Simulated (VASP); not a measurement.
# Li7Ca4Si4 (a cell with a defect) in VASP: a series of runs

Runs on Li7Ca4Si4 (a cell with a defect). Level: PBE+D3(BJ). Tasks: single point.

Program: VASP 6.6.1. These are calculated values, not measurements. Logs are shortened: lines on timing, memory, paths and dates and some standing lists are left out, and cuts for length are marked.

## 1. The cell of the first run

The cell holds a defect, 15 atoms: a = 6.671 Å, b = 6.671 Å, c = 6.671 Å, α = 90.00°, β = 90.00°, γ = 90.00°.

## 2. Single point, PBE+D3(BJ)

File INCAR:

```
  ALGO = Normal
  EDIFF = 1E-6
  ENCUT = 650
  GGA = PE
  GGA_COMPAT = False
  ISIF = 2
  ISMEAR = -1
  IVDW = 12
  LASPH = True
  LCHARG = False
  LREAL = False
  LWAVE = False
  NBANDS = 52
  NELM = 120
  PREC = Accurate
  SIGMA = 0.05
```

File KPOINTS:

```
k-points
0
Gamma
  1 1 1
```

File POSCAR:

```
Li7Ca4Si4
1.0
    6.6710360000      0.0000000000      0.0000000000
    0.0000000000      6.6710360000      0.0000000000
    0.0000000000      0.0000000000      6.6710360000
Li Ca Si
7 4 4
Direct
    0.3321373172     -0.1506812435      0.1265470611
    0.3274304021      0.4295734576      0.7106992077
    0.2221544000      0.2157386049      0.3318974744
    0.9409782828      0.2194711586      0.7414290674
    0.0770944723      0.9742414821      0.4998923705
    0.3592695347      0.8524612969      0.5996369979
    0.6446674849      0.2758791888      0.4787262428
    0.4547569523      0.4527782491      0.0958621719
   -0.2443698400     -0.3533634056      0.6078366239
   -0.0339227670      0.3731354470      0.1106274947
    0.8287468393     -0.1183624253      0.1268168842
    0.2540534933      0.0517760660     -0.1266220119
    0.1263671790      0.6493294295     -0.1267869039
    0.6201585481      0.1658662912      0.8730577979
    0.1268918351      0.5501394386      0.5338900884
```

Potentials or basis: VASP PAW PBE potentials, release 64 (Li_sv, Ca_sv, Si).

The run is started by

```sh
cat potpaw_PBE.64/Li_sv/POTCAR potpaw_PBE.64/Ca_sv/POTCAR potpaw_PBE.64/Si/POTCAR > POTCAR
mpirun -np 1 vasp_gam > vasp.out
```

OUTCAR:

```text
EDIFF = 1E-6
   ENCUT = 650
   GGA = PE
   ISIF = 2
   ISMEAR = -1
   IVDW = 12
   LASPH = True
   LREAL = False
   NELM = 120
   PREC = Accurate
 IVDW          = 12

 ion  position               nearest neighbor table
   1  0.332  0.849  0.127-  12 2.22  13 2.55   8 2.78
   2  0.327  0.430  0.711-  15 1.96  13 2.26   8 2.71  12 2.79  14 2.84
   3  0.222  0.216  0.332-   5 2.19  10 2.49  15 2.68   8 2.72
   4  0.941  0.219  0.741-  14 2.34   5 2.47  12 2.53  10 2.67
   5  0.077  0.974  0.500-   6 2.16   3 2.19   4 2.47  12 2.81  15 2.86
   6  0.359  0.852  0.600-   5 2.16  12 2.37  15 2.58  13 2.75
   7  0.645  0.276  0.479-   9 2.72  14 2.74
   8  0.455  0.453  0.096-  14 2.66   2 2.71   3 2.72   1 2.78  13 2.95
   9  0.756  0.647  0.608-  15 2.61   7 2.72  13 3.04
  10  0.966  0.373  0.111-   3 2.49  13 2.65   4 2.67  14 3.12
  11  0.829  0.882  0.127-  14 2.90  13 3.03
  12  0.254  0.052  0.873-   1 2.22   6 2.37   4 2.53  14 2.56   2 2.79   5 2.81  13 2.82
  13  0.126  0.649  0.873-   2 2.26  15 2.36   1 2.55  10 2.65   6 2.75  12 2.82   8 2.95  11 3.03
                             9 3.04
  14  0.620  0.166  0.873-   4 2.34  12 2.56   8 2.66   7 2.74   2 2.84  11 2.90  10 3.12
  15  0.127  0.550  0.534-   2 1.96  13 2.36   6 2.58   9 2.61   3 2.68   5 2.86

  LATTYP: Found a simple cubic cell.
 ALAT       =     6.6710360000

  Lattice vectors:

 A1 = (   6.6710360000,   0.0000000000,   0.0000000000)
 A2 = (   0.0000000000,   6.6710360000,   0.0000000000)
 A3 = (   0.0000000000,   0.0000000000,   6.6710360000)

Analysis of symmetry for initial positions (statically):
=====================================================================
 Subroutine PRICEL returns:
 Original cell was already a primitive cell.

 Routine SETGRP: Setting up the symmetry group for a
 simple cubic supercell.

 Subroutine GETGRP returns: Found  1 space group operations
 (whereof  1 operations were pure point group operations)
 out of a pool of 48 trial point group operations.

The static configuration has the point symmetry C_1 .

Analysis of symmetry for dynamics (positions and initial velocities):
=====================================================================
 Subroutine PRICEL returns:
 Original cell was already a primitive cell.

 Routine SETGRP: Setting up the symmetry group for a
 simple cubic supercell.

 Subroutine GETGRP returns: Found  1 space group operations
 (whereof  1 operations were pure point group operations)
 out of a pool of 48 trial point group operations.

The dynamic configuration has the point symmetry C_1 .

 Subroutine INISYM returns: Found  1 space group operations
 (whereof  1 operations are pure point group operations),
 and found     1 'primitive' translations

----------------------------------------------------------------------------------------

                                     Primitive cell

  volume of cell :     296.8793

  direct lattice vectors                    reciprocal lattice vectors
     6.671036000  0.000000000  0.000000000     0.149901754  0.000000000  0.000000000
     0.000000000  6.671036000  0.000000000     0.000000000  0.149901754  0.000000000
     0.000000000  0.000000000  6.671036000     0.000000000  0.000000000  0.149901754

  length of vectors
     6.671036000  6.671036000  6.671036000     0.149901754  0.149901754  0.149901754

  position of ions in fractional coordinates (direct lattice)
     0.332137317  0.849318756  0.126547061
     0.327430402  0.429573458  0.710699208
     0.222154400  0.215738605  0.331897474
     0.940978283  0.219471159  0.741429067
     0.077094472  0.974241482  0.499892370
     0.359269535  0.852461297  0.599636998
     0.644667485  0.275879189  0.478726243
     0.454756952  0.452778249  0.095862172
     0.755630160  0.646636594  0.607836624
     0.966077233  0.373135447  0.110627495
     0.828746839  0.881637575  0.126816884
     0.254053493  0.051776066  0.873377988
     0.126367179  0.649329429  0.873213096
     0.620158548  0.165866291  0.873057798
     0.126891835  0.550139439  0.533890088

  ion indices of the primitive-cell ions
   primitive index   ion index
                 1           1
                 2           2
                 3           3
                 4           4
                 5           5
                 6           6
                 7           7
                 8           8
                 9           9
                10          10
                11          11
                12          12
                13          13
                14          14
                15          15

----------------------------------------------------------------------------------------

 KPOINTS: k-points

Automatic generation of k-mesh.
 Grid dimensions read from file:
 generate k-points for:    1    1    1

 Generating k-lattice:

  Cartesian coordinates                     Fractional coordinates (reciprocal lattice)
     0.149901754  0.000000000  0.000000000     1.000000000  0.000000000  0.000000000
     0.000000000  0.149901754  0.000000000     0.000000000  1.000000000  0.000000000
     0.000000000  0.000000000  0.149901754     0.000000000  0.000000000  1.000000000

  Length of vectors
     0.149901754  0.149901754  0.149901754

  Shift w.r.t. Gamma in fractional coordinates (k-lattice)
     0.000000000  0.000000000  0.000000000

 Subroutine IBZKPT returns following result:
 ===========================================

 Found      1 irreducible k-points:

 Following reciprocal coordinates:
            Coordinates               Weight
  0.000000  0.000000  0.000000      1.000000
   k-points           NKPTS =      1   k-points in BZ     NKDIM =      1   number of bands    NBANDS=     52
   number of dos      NEDOS =    301   number of ions     NIONS =     15
   total plane-waves  NPLWV = 175616
   dimension x,y,z NGX =    56 NGY =   56 NGZ =   56
   dimension x,y,z NGXF=   112 NGYF=  112 NGZF=  112
   ions per type =               7   4   4
   NGX,Y,Z   is equivalent  to a cutoff of  13.96, 13.96, 13.96 a.u.
   NGXF,Y,Z  is equivalent  to a cutoff of  27.91, 27.91, 27.91 a.u.
 SYSTEM =  unknown system
   PREC   = accura    normal or accurate (medium, high low for compatibility)
   ISTART =      0    job   : 0-new  1-cont  2-samecut
   ICHARG =      2    charge: 1-file 2-atom 10-const
   ISPIN  =      1    spin polarized calculation?
   LNONCOLLINEAR =      F non collinear calculations
   LSORBIT =      F    spin-orbit coupling
   LASPH  =      T    aspherical Exc in radial PAW
   ENCUT  =  650.0 eV  47.77 Ry    6.91 a.u.  13.87 13.87 13.87*2*pi/ulx,y,z
   NELM   =    120;   NELMIN=  2; NELMDL= -5     # of ELM steps
   EDIFF  = 0.1E-05   stopping-criterion for ELM
   LREAL  =      F    real-space projection
   EDIFFG = 0.1E-04   stopping-criterion for IOM
   NSW    =      0    number of steps for IOM
   IBRION =     -1    ionic relax: 0-MD 1-quasi-New 2-CG
   NFREE  =      0    steps in history (QN), initial steepest desc. (CG)
   ISIF   =      2    stress and relaxation
   ISYM   =      2    0-nonsym 1-usesym 2-fastsym
   POTIM  = 0.5000    time-step for ionic-motion
   TEBEG  =    0.0;   TEEND  =   0.0 temperature during run
   PSTRESS=    0.0 pullay stress
   NELECT =      77.0000    total number of electrons
   NUPDOWN=      -1.0000    fix difference up-down
   EMIN   =  10.00;   EMAX   =-10.00  energy-range for DOS
   EFERMI =   0.00;   METHOD = LEGACY
   ISMEAR =    -1;   SIGMA  =   0.05  broadening in eV -4-tet -1-fermi 0-gaus
   EFERMI_NEDOS =   21; number of points for ismear=-14 and -15
   IALGO  =     38    algorithm
   IMIX   =      4    mixing-type and parameters
     AMIX     =   0.40;   BMIX     =  1.00
     AMIX_MAG =   1.60;   BMIX_MAG =  1.00
  volume/ion in A,a.u.               =      19.79       133.56
  Fermi-wavevector in a.u.,A,eV,Ry     =   1.044027  1.972925 14.830251  1.089993
  Thomas-Fermi vector in A             =   2.178762
   LORBIT       =      0    0 simple, 1 ext, 2 COOP (PROOUT), +10 PAW based schemes
   GGA     = PE    functional components
   LHFCALC =     F    Hartree Fock is set to
   AEXX    =    0.0000 exact exchange contribution
   IVDW    =    12    specifies the selected vdW correction
   LEPSILON=     F    determine dielectric tensor
   LRPA    =     F    only Hartree local field effects (RPA)
 non-spin polarized calculation
  energy-cutoff  :      650.00
  volume of cell :      296.88
 maximum number of plane-waves:      5538
 NGX is ok and might be reduce to    54
   NGX = 27   NGY = 27   NGZ = 27

 number of electron      76.9999996 magnetization

 Free energy of the ion-electron system (eV)
  ---------------------------------------------------
  ext. energy  EPLUGINS =         0.00000000
  ---------------------------------------------------
  free energy    TOTEN  =       -41.22264385 eV

  energy without entropy =      -41.11773464  energy(sigma->0) =      -41.17018925

 E-fermi :   3.7931     XC(G=0):  -8.7171

 val. band max:        3.1091078625   @ k =   0.0000   0.0000   0.0000
 cond. band min:       3.8195489546   @ k =   0.0000   0.0000   0.0000
 fundamental gap:      0.7104410921
 Fermi energy:         3.7930805804

 k-point     1 :       0.0000    0.0000    0.0000
  band No.  band energies     occupation
      1     -43.6262      2.00000
      2     -43.0248      2.00000
      3     -42.9311      2.00000
      4     -42.8364      2.00000
      5     -42.8105      2.00000
      6     -42.5564      2.00000
[... 42 lines left out ...]
     49       5.9060      0.00000
     50       6.2575      0.00000
 [bands above 50 left out]

------------------------ aborting loop because EDIFF is reached ----------------------------------------

 Edisp (eV)   -4.19741

 E8    (eV) :    -1.8774

  FORCE on cell =-STRESS in cart. coord.  units (eV):
  Direction    XX          YY          ZZ          XY          YZ          ZX
  --------------------------------------------------------------------------------------
  -------------------------------------------------------------------------------------
  Total      12.51176     4.42431     3.64900    -5.67776    -5.48636     3.47307
  in kB      67.52261    23.87679    19.69268   -30.64135   -29.60838    18.74321
  external pressure =       37.03 kB  Pullay stress =        0.00 kB

 VOLUME and BASIS-vectors are now :
 -----------------------------------------------------------------------------
  energy-cutoff  :      650.00
  volume of cell :      296.88
      direct lattice vectors                 reciprocal lattice vectors
     6.671036000  0.000000000  0.000000000     0.149901754  0.000000000  0.000000000
     0.000000000  6.671036000  0.000000000     0.000000000  0.149901754  0.000000000
     0.000000000  0.000000000  6.671036000     0.000000000  0.000000000  0.149901754

 POSITION                                       TOTAL-FORCE (eV/Angst)
 -----------------------------------------------------------------------------------
      2.21570      5.66584      0.84420         0.075717     -0.176853      1.214499
      2.18430      2.86570      4.74110         2.780054     -2.750051      1.180215
      1.48200      1.43920      2.21410         0.846818     -0.247756      0.759196
      6.27730      1.46410      4.94610         0.503334      0.182144     -1.192529
      0.51430      6.49920      3.33480        -0.773683     -0.552461      0.590824
      2.39670      5.68680      4.00020         0.886331     -0.291999      0.083103
      4.30060      1.84040      3.19360        -0.142720     -1.046268     -0.057541
      3.03370      3.02050      0.63950         0.452453      0.580287      0.776491
      5.04084      4.31374      4.05490        -1.578737      1.098717      1.413832
      6.44474      2.48920      0.73800        -1.447718     -0.221677      0.746679
      5.52860      5.88144      0.84600         0.285827      0.077388     -0.523966
      1.69480      0.34540      5.82634        -0.819340      1.009226      0.074617
      0.84300      4.33170      5.82524         0.181466      2.448179     -0.083353
      4.13710      1.10650      5.82420        -0.006602     -1.062249     -0.373688
      0.84650      3.67000      3.56160        -1.243199      0.953372     -4.608381
 -----------------------------------------------------------------------------------
    total drift:                               -0.000356      0.000642     -0.000281

  FREE ENERGIE OF THE ION-ELECTRON SYSTEM (eV)
  ---------------------------------------------------
  free  energy   TOTEN  =       -45.4200583530 eV

  energy  without entropy=      -45.3151491501  energy(sigma->0) =      -45.36760375
```

Run time: 55 s. Hardware: 1 thread of Intel Xeon (Emerald Rapids), shared host; peak memory 0.41 GiB.

What came out:

```yaml
Free_energy: -45.4201 eV
Pressure: 3.7 GPa
Largest_force: 4.867 eV/Å
Band_gap_on_the_k_mesh: zero (an odd number of electrons rules out a gap without spin polarisation)
Dispersion_energy_per_atom: -0.280 eV
```

Forces in eV/Å, atoms in the order of the input:
```
Li   0.076 -0.177  1.214
Li   2.780 -2.750  1.180
Li   0.847 -0.248  0.759
Li   0.503  0.182 -1.193
Li  -0.774 -0.552  0.591
Li   0.886 -0.292  0.083
Li  -0.143 -1.046 -0.058
Ca   0.452  0.580  0.776
Ca  -1.579  1.099  1.414
Ca  -1.448 -0.222  0.747
Ca   0.286  0.077 -0.524
Si  -0.819  1.009  0.075
Si   0.181  2.448 -0.083
Si  -0.007 -1.062 -0.374
Si  -1.243  0.953 -4.608
```

Caveat: the k points lie up to 0.94 Å⁻¹ apart, too coarse for converged energies and pressures of a metal; the atoms stand as in a frame of molecular dynamics.

(Part 1 of 3 ends here.)

The gap in the log of VASP goes by the Fermi energy; the results here count the filled bands.